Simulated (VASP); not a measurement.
# SrPd5 (P6/mmm) in VASP: notebook, part 2 of 2

VASP 6.6.1. Earlier steps stand in the parts before.

## Step 3: Relaxation of shape and atoms at fixed volume, PBEsol (17.53 Å³/atom)

This run uses another cell than the first one, of 17.53 Å³/atom.

Contents of INCAR:

```
  ALGO = Fast
  EDIFF = 1E-6
  EDIFFG = -0.01
  ENCUT = 600
  GGA = PS
  IBRION = 2
  ISIF = 4
  ISMEAR = 0
  LASPH = T
  LCHARG = F
  LREAL = F
  LUSENCCL = F
  LWAVE = F
  NELM = 80
  NSW = 50
  PREC = Accurate
  SIGMA = 0.1
```

Contents of KPOINTS:

```
k-points
0
Gamma
  12 12 8
```

Contents of POSCAR:

```
SrPd5
1.0
    5.3081354056      0.0000000000      0.0000000000
   -2.6540677028      4.5969801080      0.0000000000
    0.0000000000      0.0000000000      4.3106879725
Sr Pd
1 5
Direct
    0.0000000000      0.0000000000      0.0000000000
    0.3333333333      0.6666666667      0.0000000000
    0.6666666667      0.3333333333      0.0000000000
    0.5000000000      0.0000000000      0.5000000000
    0.5000000000      0.5000000000      0.5000000000
    0.0000000000      0.5000000000      0.5000000000
```

Potentials or basis: VASP PAW PBE potentials, release 64 (Sr_sv, Pd).

The run is started by

```
$ cat potpaw_PBE.64/Sr_sv/POTCAR potpaw_PBE.64/Pd/POTCAR > POTCAR
$ mpirun -np 1 vasp_std > vasp.out
```

OUTCAR:

```text
EDIFF = 1E-6
   EDIFFG = -0.01
   ENCUT = 600
   GGA = PS
   IBRION = 2
   ISIF = 4
   ISMEAR = 0
   LASPH = T
   LREAL = F
   NELM = 80
   NSW = 50
   PREC = Accurate

 ion  position               nearest neighbor table
   1  0.000  0.000  0.000-   2 3.06   3 3.06   3 3.06   2 3.06   3 3.06   2 3.06   4 3.42   4 3.42
                             4 3.42   4 3.42   6 3.42   6 3.42   6 3.42   5 3.42   5 3.42   6 3.42
   2  0.333  0.667  0.000-   6 2.64   6 2.64   4 2.64   4 2.64   5 2.64   5 2.64   1 3.06   3 3.06
                             3 3.06   1 3.06   1 3.06   3 3.06
   3  0.667  0.333  0.000-   6 2.64   6 2.64   4 2.64   4 2.64   5 2.64   5 2.64   2 3.06   1 3.06
                             2 3.06   1 3.06   1 3.06   2 3.06
   4  0.500  0.000  0.500-   2 2.64   3 2.64   2 2.64   3 2.64   5 2.65   6 2.65   5 2.65   6 2.65
                             1 3.42   1 3.42   1 3.42   1 3.42
   5  0.500  0.500  0.500-   2 2.64   3 2.64   2 2.64   3 2.64   6 2.65   6 2.65   4 2.65   4 2.65
                             1 3.42   1 3.42   1 3.42   1 3.42
   6  0.000  0.500  0.500-   2 2.64   3 2.64   2 2.64   3 2.64   5 2.65   5 2.65   4 2.65   4 2.65
                             1 3.42   1 3.42   1 3.42   1 3.42

  LATTYP: Found a hexagonal cell.
 ALAT       =     5.3081354056
 C/A-ratio  =     0.8120908084
[... 250 lines left out ...]
      1     -26.5487      2.00000
      2      -8.7182      2.00000
      3      -8.7182      2.00000
      4      -8.6326      2.00000
      5       0.6172      2.00000
      6       2.1029      2.00000
[... 925 lines left out ...]
     35      12.1359      0.00000
     36      12.2483      0.00000

 [... further k-points ...]

------------------------ aborting loop because EDIFF is reached ----------------------------------------

  FORCE on cell =-STRESS in cart. coord.  units (eV):
  Direction    XX          YY          ZZ          XY          YZ          ZX
  --------------------------------------------------------------------------------------
  -------------------------------------------------------------------------------------
  Total        2.7149246      2.7149246      2.7743045      0.0000000     -0.0000000     -0.0000000
  in kB       41.3530115     41.3530115     42.2574713      0.0000000     -0.0000000     -0.0000000
  external PRESSURE =      41.6544981 kB  Pullay stress =       0.0000000 kB

 VOLUME and BASIS-vectors are now :
 -----------------------------------------------------------------------------
  energy-cutoff  :      600.00
  volume of cell :      105.19
      direct lattice vectors                 reciprocal lattice vectors
     5.303535189  0.000000000 -0.000000000     0.188553477  0.108861401 -0.000000000
    -2.651767595  4.592996204 -0.000000000    -0.000000000  0.217722801  0.000000000
     0.000000000 -0.000000000  4.318169283     0.000000000  0.000000000  0.231579620

 POSITION                                       TOTAL-FORCE (eV/Angst)
 -----------------------------------------------------------------------------------
      0.00000     -0.00000      4.31817         0.000000      0.000000      0.000000
     -0.00000      3.06200      4.31817        -0.000000     -0.000000      0.000000
      2.65177      1.53100     -0.00000         0.000000      0.000000     -0.000000
      2.65177      0.00000      2.15908         0.000000      0.000000      0.000000
      1.32588      2.29650      2.15908         0.000000      0.000000      0.000000
     -1.32588      2.29650      2.15908         0.000000      0.000000      0.000000
 -----------------------------------------------------------------------------------
    total drift:                               -0.000000      0.000000      0.000000

  FREE ENERGIE OF THE ION-ELECTRON SYSTEM (eV)
  ---------------------------------------------------
  free  energy   TOTEN  =       -33.6657199718 eV

  energy  without entropy=      -33.6438308582  energy(sigma->0) =      -33.65477541

 reached required accuracy - stopping structural energy minimisation
```

Wall time 12 min (1 × NVIDIA H100 80GB with 1 thread of AMD EPYC 7R13 (Zen 3), shared host); peak memory 1.6 GiB.

Results:

| Property | Result |
| --- | --- |
| Free energy | -33.6657 eV |
| Energy gained by relaxing | 0.1 meV/atom |
| Ionic steps | 2 |
| Pressure after relaxing | 4.2 GPa |
| Band gap on the k mesh | zero (bands 30 and 31 overlap by 0.81 eV) |

Stress tensor (GPa, compression positive):
```
4.14 0.00 0.00
0.00 4.14 0.00
0.00 0.00 4.23
```

Step by step:
```csv
step,energy change (eV),largest force (eV/Å),pressure (GPa),volume (Å³)
1,0.0000,0.0000,4.20,105.19
2,-0.0003,0.0000,4.17,105.19
```

Final structure:
```cif
data_structure
_symmetry_space_group_name_H-M 'P 1'
_symmetry_Int_Tables_number 1
_cell_length_a 5.3035
_cell_length_b 5.3035
_cell_length_c 4.3182
_cell_angle_alpha 90.000
_cell_angle_beta 90.000
_cell_angle_gamma 120.000
_cell_volume 105.19
loop_
_atom_site_label
_atom_site_type_symbol
_atom_site_fract_x
_atom_site_fract_y
_atom_site_fract_z
_atom_site_occupancy
Sr1 Sr 0.00000 0.00000 0.00000 1
Pd1 Pd 0.33333 0.66667 0.00000 1
Pd2 Pd 0.66667 0.33333 0.00000 1
Pd3 Pd 0.50000 0.00000 0.50000 1
Pd4 Pd 0.50000 0.50000 0.50000 1
Pd5 Pd 0.00000 0.50000 0.50000 1
```

Levels at points of the mesh, in eV from the Fermi level:
```
           k point  band 28  band 29  band 30  band 31  band 32  band 33
(0.00, 0.00, 0.00)     0.28     0.28     0.38     2.21     2.37     2.96
(0.50, 0.00, 0.00)    -1.18    -1.13    -0.85     0.28     1.48     2.73
(0.00, 0.00, 0.50)    -0.44     0.30     0.30     0.39     1.67     1.67
(0.50, 0.00, 0.50)    -0.73    -0.60     0.30     0.31     0.41     1.11
```

Caveat: the PAW data sets were made with another functional, which shifts forces and pressure a little.
